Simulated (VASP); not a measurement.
Here is a VASP 6.6.1 calculation.

INCAR

```
SYSTEM = Rb3NaH4
PREC = Accurate
ENCUT = 520
EDIFF = 1E-7
ISMEAR = 0
SIGMA = 0.1
LREAL = Auto
LASPH = .TRUE.
NELM = 100
ALGO = Normal
ISIF = 2
LWAVE = .FALSE.
LCHARG = .FALSE.
GGA = PS
NBANDS = 52
ISYM = 0
```

KPOINTS

```
Automatic mesh
0
Gamma
  2 2 2
  0.5 0.5 0.5
```

Contents of POSCAR:

```
Rb3NaH4
1.0
   -5.8440310000      5.8440310000      0.0000000000
    0.0000000000      5.8440310000     -5.8440310000
   -5.8440310000      0.0000000000     -5.8440310000
Rb Na H
6 2 8
Direct
    0.7500000000      0.2500000000      0.2500000000
    0.2500000000      0.7500000000      0.7500000000
    0.7500000000      0.7500000000      0.2500000000
    0.2500000000      0.2500000000      0.7500000000
    0.2500000000      0.7500000000      0.2500000000
    0.7500000000      0.2500000000      0.7500000000
    0.7500000000      0.7500000000      0.7500000000
    0.2500000000      0.2500000000      0.2500000000
    0.5000000000      0.0000000000      0.0000000000
    0.0000000000      0.5000000000      0.5000000000
    0.5000000000      0.5000000000      0.0000000000
    0.0000000000      0.0000000000      0.5000000000
    0.0000000000      0.5000000000      0.0000000000
    0.5000000000      0.0000000000      0.5000000000
    0.5000000000      0.5000000000      0.5000000000
    0.0000000000      0.0000000000      0.0000000000
```

Potentials or basis: VASP PAW PBE potentials, release 64 (Rb_sv, Na_pv, H).

Launch:

```sh
$ cat potpaw_PBE.64/Rb_sv/POTCAR potpaw_PBE.64/Na_pv/POTCAR potpaw_PBE.64/H/POTCAR > POTCAR
$ mpirun -np 1 vasp_std > vasp.out
```

Task: Predict the pressure.

Result: -0.7 GPa.

Task: Predict the band gap on the k mesh.

Result: 2.01 eV.

Caveat: the PAW data sets were made with another functional, which shifts forces and pressure a little. A hybrid or GW would open this gap; PBEsol tends to underestimate it.

Time and hardware: the PBEsol single point behind this (16 atoms in its input) took 5.5 min of wall time on one MPI rank of Intel Xeon 6975P-C (Granite Rapids). The host was shared, so the time is rough.
